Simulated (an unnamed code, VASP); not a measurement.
# H27C16F7 (amorphous poly(vinyl fluoride) at 300 K): VASP beside the unnamed code

One calculation is typed for both programs; each brings its own data sets. How far apart do they land? Of the first pair: The cell is taken from a series of runs on this material, whose earlier steps may have relaxed, scaled, displaced or heated it; both programs get it as it stands.

Program: the unnamed code. Level of theory: plane waves, with VASP 6.6.1 beside it; RPBE with D3(BJ). Results are calculated unless marked as measured.

**1. Set-up**

The cell holds 100 atoms: 32 C, 14 F and 54 H. Cell: a = 9.656 Å, b = 9.656 Å, c = 9.656 Å, α = 90.0°, β = 90.0°, γ = 90.0°. As first built, before any earlier steps moved the atoms or strained the cell (in the runner's words): 2 poly(vinyl fluoride) chains of 7 units placed at random, at 1.3 g/cm^3; overlaps pushed apart, then 20 ps at 800 K with MMFF94 bonds, angles, torsions, charges and radii (Halgren, J. Comput. Chem. 17, 490 (1996)) in harmonic and 12-6 forms; charges of ions scaled by 0.8. Snapshot after 30 ps at 300 K and fixed volume.

**2. The unnamed code: single point, RPBE with D3(BJ), pair 1**

The unnamed code runs on its default PAW (the set named soft_2) files.

A single point takes one fixed geometry, so differences don't come from the geometry; what else differs is listed under the comparison.

Contents of input.yaml:

```yaml
crystal:
  lattice:
    - [9.65568, 0.0, 0.0]
    - [0.0, 9.65568, 0.0]
    - [0.0, 0.0, 9.65568]
  atoms:
    - { symbol: C, position: [0.69599, 0.61598, 0.58926] }
    - { symbol: C, position: [0.6399, 0.73603, 0.51037] }
    - { symbol: C, position: [0.70897, 0.73529, 0.3677] }
    - { symbol: F, position: [0.74055, 0.60389, 0.32715] }
    - { symbol: C, position: [0.60671, 0.7825, 0.25144] }
    - { symbol: C, position: [0.69009, 0.79646, 0.12105] }
    - { symbol: F, position: [0.78603, 0.90215, 0.13818] }
    - { symbol: C, position: [0.59938, 0.8387, 0.00286] }
    - { symbol: C, position: [0.67258, 0.88358, 0.87429] }
    - { symbol: F, position: [0.78357, 0.80101, 0.8663] }
    - { symbol: C, position: [0.72236, 0.02827, 0.88303] }
    - { symbol: C, position: [0.77977, 0.08765, 0.74838] }
    - { symbol: F, position: [0.90698, 0.02728, 0.72049] }
    - { symbol: C, position: [0.80828, 0.24609, 0.75512] }
    - { symbol: C, position: [0.93128, 0.2788, 0.84904] }
    - { symbol: F, position: [0.04059, 0.30932, 0.76957] }
    - { symbol: C, position: [0.89911, 0.39453, 0.94315] }
    - { symbol: C, position: [0.83292, 0.35221, 0.08457] }
    - { symbol: F, position: [0.70967, 0.28729, 0.06254] }
    - { symbol: C, position: [0.93119, 0.26109, 0.16636] }
    - { symbol: C, position: [0.91152, 0.26174, 0.3223] }
    - { symbol: F, position: [0.77286, 0.25541, 0.36224] }
    - { symbol: C, position: [0.00483, 0.15248, 0.39025] }
    - { symbol: H, position: [0.6764, 0.51358, 0.53814] }
    - { symbol: H, position: [0.67084, 0.60727, 0.698] }
    - { symbol: H, position: [0.80508, 0.627, 0.60278] }
    - { symbol: H, position: [0.66318, 0.83982, 0.55708] }
    - { symbol: H, position: [0.52624, 0.72842, 0.50212] }
    - { symbol: H, position: [0.79775, 0.79767, 0.3677] }
    - { symbol: H, position: [0.55687, 0.87517, 0.2852] }
[... 64 atom lines left out ...]
    - { symbol: H, position: [0.10443, 0.52506, 0.40428] }
    - { symbol: H, position: [0.98847, 0.64203, 0.469] }
    - { symbol: H, position: [0.09038, 0.83302, 0.32327] }
    - { symbol: H, position: [0.07318, 0.54277, 0.17797] }
    - { symbol: H, position: [0.12961, 0.6924, 0.08285] }
    - { symbol: H, position: [0.97142, 0.68218, 0.15402] }
kpoints:
  mp_grid: { grid: [1, 1, 1] }
hamiltonian:
  xc: rpbe
  dispersion: d3bj
scf:
  occupations: { method: fixed }
output:
  forces: true
  stress: true
  populations: true
  dos:
    method: { smearing: { sigma: 0.1 } }
    de: 0.1
    projected: { site_lists: { C: [C], F: [F], H: [H] } }
  eigenvalues: true
```

Command:

```bash
$ dft run input.yaml --threads 4 --pin off --max-ram 8192MiB --backend cpu --events-out ev --progress --plain --runs-dir out
```

Numbers of over 12 decimals in the logs are rounded to 6 here.

The log of the run:

```text
Engine: dft, x86_64-unknown-linux-gnu
Pseudopotentials: kind: paw
Pseudopotential: C, paw, valence charge 4, recommended cutoff 420 eV (normal), C.paw
Pseudopotential: F, paw, valence charge 7, recommended cutoff 420 eV (normal), F.paw
Pseudopotential: H, paw, valence charge 1, recommended cutoff 420 eV (normal), H.paw
Functional definition: RPBE
  parameter kappa = 0.804
  parameter beta = 0.066725
  exchange = rpbe_x(kappa = kappa, mu = beta*pi^2/3)
  correlation = pbe_c(beta = beta)
Crystal: 100 atoms, lattice volume = 900.220 Å³
Basis set: ecut = 420 eV, 17557 PW (Γ), exchange–correlation on 144×144×144 points (8 copies of the dense FFT grid, shifted against one another)
Bands: 240, of which v1, the nominal top of the filled ones, is band 140 counted from 1 (139 counted from 0)
Symmetry: 1 space group operations
Space group: P1 (ITA 1), of the structure as read, at distance tolerance 9.7e-5 Å
k-points: 1
Non-local potential: C, projectors of the file, l = 0: 2, l = 1: 2, l = 2: 1
Non-local potential: F, projectors of the file, l = 0: 2, l = 1: 2, l = 2: 1
Non-local potential: H, projectors of the file, l = 0: 2, l = 1: 1
PAW form: soft (Blöchl's): semilocal exchange-correlation on the pseudo side does not see the compensation charge
PAW frozen core: C, regenerated for the run's functional, and the local potential with it (the file was generated under x = pbe(κ = 0.804, μ = 0.219515), c = pbe(β = 0.066725))
PAW frozen core: F, regenerated for the run's functional, and the local potential with it (the file was generated under x = pbe(κ = 0.804, μ = 0.219515), c = pbe(β = 0.066725))
PAW one-centre angular grid: C, 110 points (default); XC on 64 Gauss nodes
PAW one-centre angular grid: F, 110 points (default); XC on 64 Gauss nodes
PAW one-centre angular grid: H, 110 points (default); XC on 64 Gauss nodes
Initial density: superposition of atomic densities (neutral atoms: chi_scale 0, normalization atom), corrected by the library's trained network
Initial wavefunctions: pseudopotential atomic-orbital guess
Functional: x = rpbe, c = pbe(β = 0.066725)
SCF iter   1: F=—  HF=-20296.108881 eV  |F-HF|=—  |Δ(HF+E_count)|=         —  Δρ=7.11e-3  dr2=3.63e-1  ethr=1.77e-3  ⟨swp⟩=5.0  Hψ=826  notcnv=0  defer=98
preconditioner: auto → Resta (q_TF=auto, 2.246 Å⁻¹)  ε∞=2.5  [insulator: Δε(μ)=6.390 eV  Ē_g=15.924 eV  n_scr=170 (ndim 8)  ℏωp=19.6 eV  f_vac=0.209  ε∞_Penn≈2.5]
SCF iter   2: F=—  HF=-20296.059689 eV  |F-HF|=—  |Δ(HF+E_count)|=   4.92e-2  Δρ=3.26e-3  dr2=6.91e-2  ethr=1.30e-4  ⟨swp⟩=3.0  Hψ=418  notcnv=0  defer=98
SCF iter   3: F=—  HF=-20296.060560 eV  |F-HF|=—  |Δ(HF+E_count)|=   8.72e-4  Δρ=1.27e-3  dr2=1.52e-2  ethr=2.47e-5  ⟨swp⟩=3.0  Hψ=249  notcnv=0  defer=98
SCF iter   4: F=—  HF=-20296.058489 eV  |F-HF|=—  |Δ(HF+E_count)|=   2.07e-3  Δρ=3.45e-4  dr2=1.00e-3  ethr=5.43e-6  ⟨swp⟩=3.0  Hψ=262  notcnv=0  defer=98
SCF iter   5: F=—  HF=-20296.058127 eV  |F-HF|=—  |Δ(HF+E_count)|=   3.61e-4  Δρ=1.26e-4  dr2=1.33e-4  ethr=3.59e-7  ⟨swp⟩=2.0  Hψ=274  notcnv=0  defer=98
SCF iter   6: F=—  HF=-20296.058060 eV  |F-HF|=—  |Δ(HF+E_count)|=   6.78e-5  Δρ=4.11e-5  dr2=1.26e-5  ethr=4.76e-8  ⟨swp⟩=2.0  Hψ=276  notcnv=0  defer=98
SCF iter   7: F=—  HF=-20296.059149 eV  |F-HF|=—  |Δ(HF+E_count)|=   1.09e-3  Δρ=1.68e-5  dr2=1.80e-6  ethr=4.49e-9  ⟨swp⟩=2.0  Hψ=380  notcnv=0  defer=98
SCF iter   8: F=—  HF=-20296.059149 eV  |F-HF|=—  |Δ(HF+E_count)|=   6.63e-8  Δρ=6.72e-6  dr2=3.11e-7  ethr=6.41e-10  ⟨swp⟩=2.0  Hψ=288  notcnv=0  defer=98
SCF iter   9: F=-20296.059149 eV  HF=-20296.059149 eV  |F-HF|=1.46e-8  |Δ(HF+E_count)|=   4.41e-8  Δρ=1.20e-6  dr2=1.53e-8  ethr=3.57e-11  ⟨swp⟩=15.0  Hψ=1559  notcnv=0
SCF 1 converged in 9 iterations: F = -20296.059149 eV  dr2 = 1.53e-8
  greatest PAW one-centre occupation: 0.935 electrons in one spin orbital (limit 2), on the F atom at site 53 (counted from 0), in its partial waves of l = 0
SCF converged after 9 iterations
Free energy (F): -20296.059149 eV
Harris-Foulkes:  -20296.059149 eV  (|F-HF|=1.46e-8)
Internal energy: -20296.059149 eV  (E = F + TS)
E sigma→0 (E₀):  -20296.059149 eV
Fermi energy:    -0.937196 eV
--- Per-component energies (eV) ---
  E_band       = -2181.898729
  E_kinetic    = 6616.953829
  E_local      = -22607.550061  (includes V_loc(G=0)·N_el)
  E_nonlocal   = 1957.192995
  E_hartree    = 8502.707968
  E_xc         = -3175.036018
  E_vxc        = -3991.719028  (∫ρ·V_xc dr)
  E_paw        = -6077.471754  (= ΣΔE_a)
  E_vpaw       = -1162.148059  (= ΣTr[D̂ρ^β])
  E_aug_tail   = -0.046852  (compensation charges beyond the density's cutoff)
  E_ewald      = -5497.453635
  E_disp       = -14.562233  (pairwise vdW)
  E_core_change = -0.793388  (= ΣΔE_core)
  E_smearing   = -0.000000  (= −TS)
  E_closure    = -0.000000  (closes the sum)
  Σ components = -20296.059149   (vs F -20296.059149, Δ=0.00e0)
[...]
atom  29  H      1.64800201     0.80144525    -0.02156470
  atom  30  H     -0.43770220     1.04941224    -0.15736990
  atom  31  H     -0.35788331    -0.25619217     0.07978356
  atom  32  H     -0.68357464     0.64163537     0.50117697
  atom  33  H     -0.04324345     0.74277199     0.25504678
  atom  34  H      0.77891234     0.51684189     0.09042347
  atom  35  H     -0.06218798     0.23408202     0.57107117
  atom  36  H     -0.22397324     1.00445277    -0.09257776
  atom  37  H      0.81420959     0.25915048     0.71876378
  atom  38  H      0.10719342    -0.51406878     0.04062743
  atom  39  H     -0.42321025     0.11003852     0.46883248
  atom  40  H      0.21040879     0.14864741     0.09559155
  atom  41  H     -0.37557398    -0.08513477    -0.81580826
  atom  42  H     -0.05642394     0.29929831     0.41259179
  atom  43  H      0.44862680     0.55486844     0.04345979
  atom  44  H      0.26277258    -0.26756480    -0.03366302
  atom  45  H     -1.24798690     0.37031608     0.09984040
  atom  46  H     -0.10588844     0.10923108    -1.03894024
  atom  47  H     -0.85377610     0.21736129     0.71605937
  atom  48  H     -0.40399976     0.61974774     0.67469830
  atom  49  H      4.02187114     0.78223050    -0.94795156
  atom  50  H      0.40880848    -0.56384352    -0.34386549
  atom  51  C      1.54383813    -0.18883513     0.25840522
  atom  52  C      0.10863478    -0.54373174    -1.41192772
[...]
atom  93  H      0.08421258     0.30261977     0.54480357
  atom  94  H     -0.42938260     0.41535344     0.56772859
  atom  95  H      0.10696288     0.42220005     0.20292068
  atom  96  H     -2.19628242     0.56770170     0.22995477
  atom  97  H      0.14152516     0.03804816    -0.16754639
  atom  98  H      0.68007690     0.41928786     0.36265604
  atom  99  H      0.35039665    -0.06795070     0.29572489
  atom 100  H     -0.81930102     0.56959183     0.34376945
  max |Σ_I F_I| component: 1.54e-4 eV/Å
--- Stress (GPa, compression-positive) ---
        6.834809      -0.036965      -0.699911
       -0.036965       6.248972       1.292064
       -0.699910       1.292064       2.994015
  P = ⅓ Tr σ = 5.3593 GPa (53.593 kbar)
--- Band table (eV) ---
  k-point 0: bands = [... 136 lower, -1.0788, -1.0063, -0.9883, -0.9372, 5.3799, 5.7908, 5.9606, 6.1579, ... 96 higher]
--- Löwdin populations: 100 sites ---
  site symbol       q [e]
     0      C      4.4484
     1      C      4.2600
     2      C      3.7975
     3      F      7.2885
     4      C      4.2961
     5      C      3.7746
     6      F      7.3063
     7      C      4.2914
     8      C      3.7664
     9      F      7.2902
    10      C      4.3044
    11      C      3.7864
    12      F      7.2926
    13      C      4.3071
    14      C      3.7705
    15      F      7.2692
    16      C      4.2927
    17      C      3.7870
    18      F      7.2760
    19      C      4.2972
    20      C      3.7695
    21      F      7.2854
    22      C      4.4905
    23      H      0.8195
[...]
92      H      0.8200
    93      H      0.8338
    94      H      0.8203
    95      H      0.8039
    96      H      0.8240
    97      H      0.8283
    98      H      0.8191
    99      H      0.8023
  spilling = 0.011080 (of n_electrons = 280.000000)
```

Elapsed: 2.5 s, on 4 threads of AMD EPYC 9R45 (Zen 5), shared host; peak memory 1.1 GiB.

Reading the cycles: dr2 is the Hartree energy of the density residual (eV), the measure of convergence; HF is the Harris–Foulkes estimate of the energy, which meets the free energy F at convergence.

**3. VASP: single point, RPBE with D3(BJ), pair 1**

The same cell, functional and mesh now go to VASP, with its own data sets.

Lines of VASP's logs that name or quote its potential files are left out.

Contents of INCAR:

```
SYSTEM = H27C16F7
PREC = Accurate
ENCUT = 600
EDIFF = 1E-06
NELM = 120
ISMEAR = 0
SIGMA = 0.01
LREAL = Auto
ALGO = Normal
GGA = RP
IVDW = 12
NBANDS = 216
LORBIT = 11
LWAVE = .FALSE.
LCHARG = .FALSE.
ISIF = 2
LASPH = .TRUE.
GGA_COMPAT = .FALSE.
EFERMI = MIDGAP
NCORE = 2
```

Contents of POSCAR:

```
H27C16F7
1.0
    9.6556800000      0.0000000000      0.0000000000
    0.0000000000      9.6556800000      0.0000000000
    0.0000000000      0.0000000000      9.6556800000
C F H
32 14 54
Direct
    0.6959900000      0.6159800000      0.5892600000
    0.6399000000      0.7360300000      0.5103700000
    0.7089700000      0.7352900000      0.3677000000
    0.6067100000      0.7825000000      0.2514400000
    0.6900900000      0.7964600000      0.1210500000
    0.5993800000      0.8387000000      0.0028600000
    0.6725800000      0.8835800000      0.8742900000
    0.7223600000      0.0282700000      0.8830300000
    0.7797700000      0.0876500000      0.7483800000
    0.8082800000      0.2460900000      0.7551200000
    0.9312800000      0.2788000000      0.8490400000
    0.8991100000      0.3945300000      0.9431500000
    0.8329200000      0.3522100000      0.0845700000
    0.9311900000      0.2610900000      0.1663600000
    0.9115200000      0.2617400000      0.3223000000
    0.0048300000      0.1524800000      0.3902500000
    0.4465600000      0.5140300000      0.0493300000
    0.3598500000      0.3867200000      0.0716900000
    0.3477000000      0.3354100000      0.2190200000
    0.4776000000      0.3098600000      0.3011400000
    0.4500700000      0.2177500000      0.4269000000
    0.3513400000      0.2972100000      0.5230100000
    0.3372300000      0.2425500000      0.6635600000
    0.2663400000      0.1001300000      0.6690900000
    0.2702500000      0.0493300000      0.8249600000
    0.1956600000      0.9199800000      0.8577900000
    0.2335100000      0.7917800000      0.7782700000
    0.1512900000      0.7847400000      0.6440400000
    0.1819400000      0.6558800000      0.5639700000
    0.0911000000      0.6336200000      0.4383800000
[... 64 atom lines left out ...]
    0.1044300000      0.5250600000      0.4042800000
    0.9884700000      0.6420300000      0.4690000000
    0.0903800000      0.8330200000      0.3232700000
    0.0731800000      0.5427700000      0.1779700000
    0.1296100000      0.6924000000      0.0828500000
    0.9714200000      0.6821800000      0.1540200000
```

Contents of KPOINTS:

```
Automatic mesh
0
Gamma
1 1 1
0 0 0
```

PAW data sets: C, F and H (PBE family, release 64).

Command:

```bash
$ mpirun -np 8 vasp_gam
```

The log of the run:

```text
[banner, memory and clock lines left out]
running    8 mpi-ranks, on    1 nodes
[...]
|                                                                             |
|               ----> ADVICE to this user running VASP <----                  |
|                                                                             |
|     You enforced a specific xc type in the INCAR file but a different       |
|     [... a line on the potential file left out ...]
|     I HOPE YOU KNOW WHAT YOU ARE DOING!                                     |
|                                                                             |

 LDA part: xc-table for (Slater+PW92), standard interpolation
 POSCAR, INCAR and KPOINTS ok, starting setup
[...]
entering main loop
       N       E                     dE             d eps       ncg     rms          rms(c)
DAV:   1     0.225773950367E+04    0.22577E+04   -0.16708E+05   448   0.138E+03
DAV:   2    -0.340127550941E+03   -0.25979E+04   -0.24646E+04   528   0.317E+02
DAV:   3    -0.566964570043E+03   -0.22684E+03   -0.22492E+03   544   0.956E+01
DAV:   4    -0.571726374904E+03   -0.47618E+01   -0.47454E+01   544   0.152E+01
[...]
DAV:  16    -0.528617230619E+03    0.18099E-04   -0.27213E-05   496   0.198E-02    0.528E-03
DAV:  17    -0.528617229307E+03    0.13115E-05   -0.14698E-05   544   0.130E-02    0.559E-03
DAV:  18    -0.528617228433E+03    0.87415E-06   -0.27499E-06   448   0.548E-03
   1 F= -.54317883E+03 E0= -.54317883E+03  d E =0.000000E+00
```

Parts of OUTCAR (step 3):

```text
  FREE ENERGIE OF THE ION-ELECTRON SYSTEM (eV)
  ---------------------------------------------------
  free  energy   TOTEN  =      -543.1788254977 eV

  energy  without entropy=     -543.1788254977  energy(sigma->0) =     -543.17882550

[... 1 further part left out ...]
```

The run ends at a pressure of 5.53 GPa, with forces up to 5.2 eV/Å.

**4. Differences**

Known differences besides the potentials themselves: fixed occupations in the unnamed code, narrow Gaussian smearing in VASP; the cutoff is 420 eV in the unnamed code and 600 eV in VASP (PREC = Accurate, projectors in real space); the unnamed code makes its cores anew for this functional, VASP keeps those of its PBE data sets. Total energies have different zeros and are not compared.

The two programs side by side:

```
              quantity  unnamed  VASP  difference
        pressure (GPa)    5.36   5.53       -0.17
gap on the k mesh (eV)   6.317  6.315      +0.002
```

Forces on 7 of the 100 atoms, those with the largest forces and the largest differences (eV/Å; atoms numbered as in POSCAR):

| atom | unnamed code x, y, z | VASP x, y, z |
| --- | --- | --- |
| C3 | -3.590, 0.771, -0.576 | -3.659, 1.102, -0.476 |
| C16 | -4.986, -1.414, 0.018 | -4.962, -1.406, 0.015 |
| C25 | 2.206, -0.557, -3.142 | 2.361, -0.853, -3.408 |
| F35 | 2.960, -2.464, -0.911 | 3.292, -2.719, -0.936 |
| F42 | 4.031, -0.402, 2.035 | 4.443, -0.450, 2.184 |
| F43 | -1.770, 2.512, 2.160 | -1.927, 2.834, 2.427 |
| H72 | 4.022, 0.782, -0.948 | 4.022, 0.783, -0.947 |

The forces differ by 113 meV/Å r.m.s., which is 9.8 % of the r.m.s. force of 1.153 eV/Å (both taken over all components). A gap on the mesh is an upper bound, since the band edges may lie between its points.

[end of part 1 of 2]

[Lines on the potential files, build, host, timing and source positions are cut from VASP's logs without a mark.]

[Logs are printed without paths, hosts, clocks, repeated set-up lines and the standing remarks that a program may print on its own settings, such as how far it seeks lower states.]

[Hosts, paths, dates, database ids (printed as entryN), source tags and the programs' standing remarks are cut or masked in the printed files.]

[VASP runs that did not converge can be left out without a line of their own.]

[The MMFF94 radii named for the starting cell were scaled by 0.96; in molecules described by MMFF94, hydrogen bound to N, O or S took a small fixed 12-6 site in their place.]
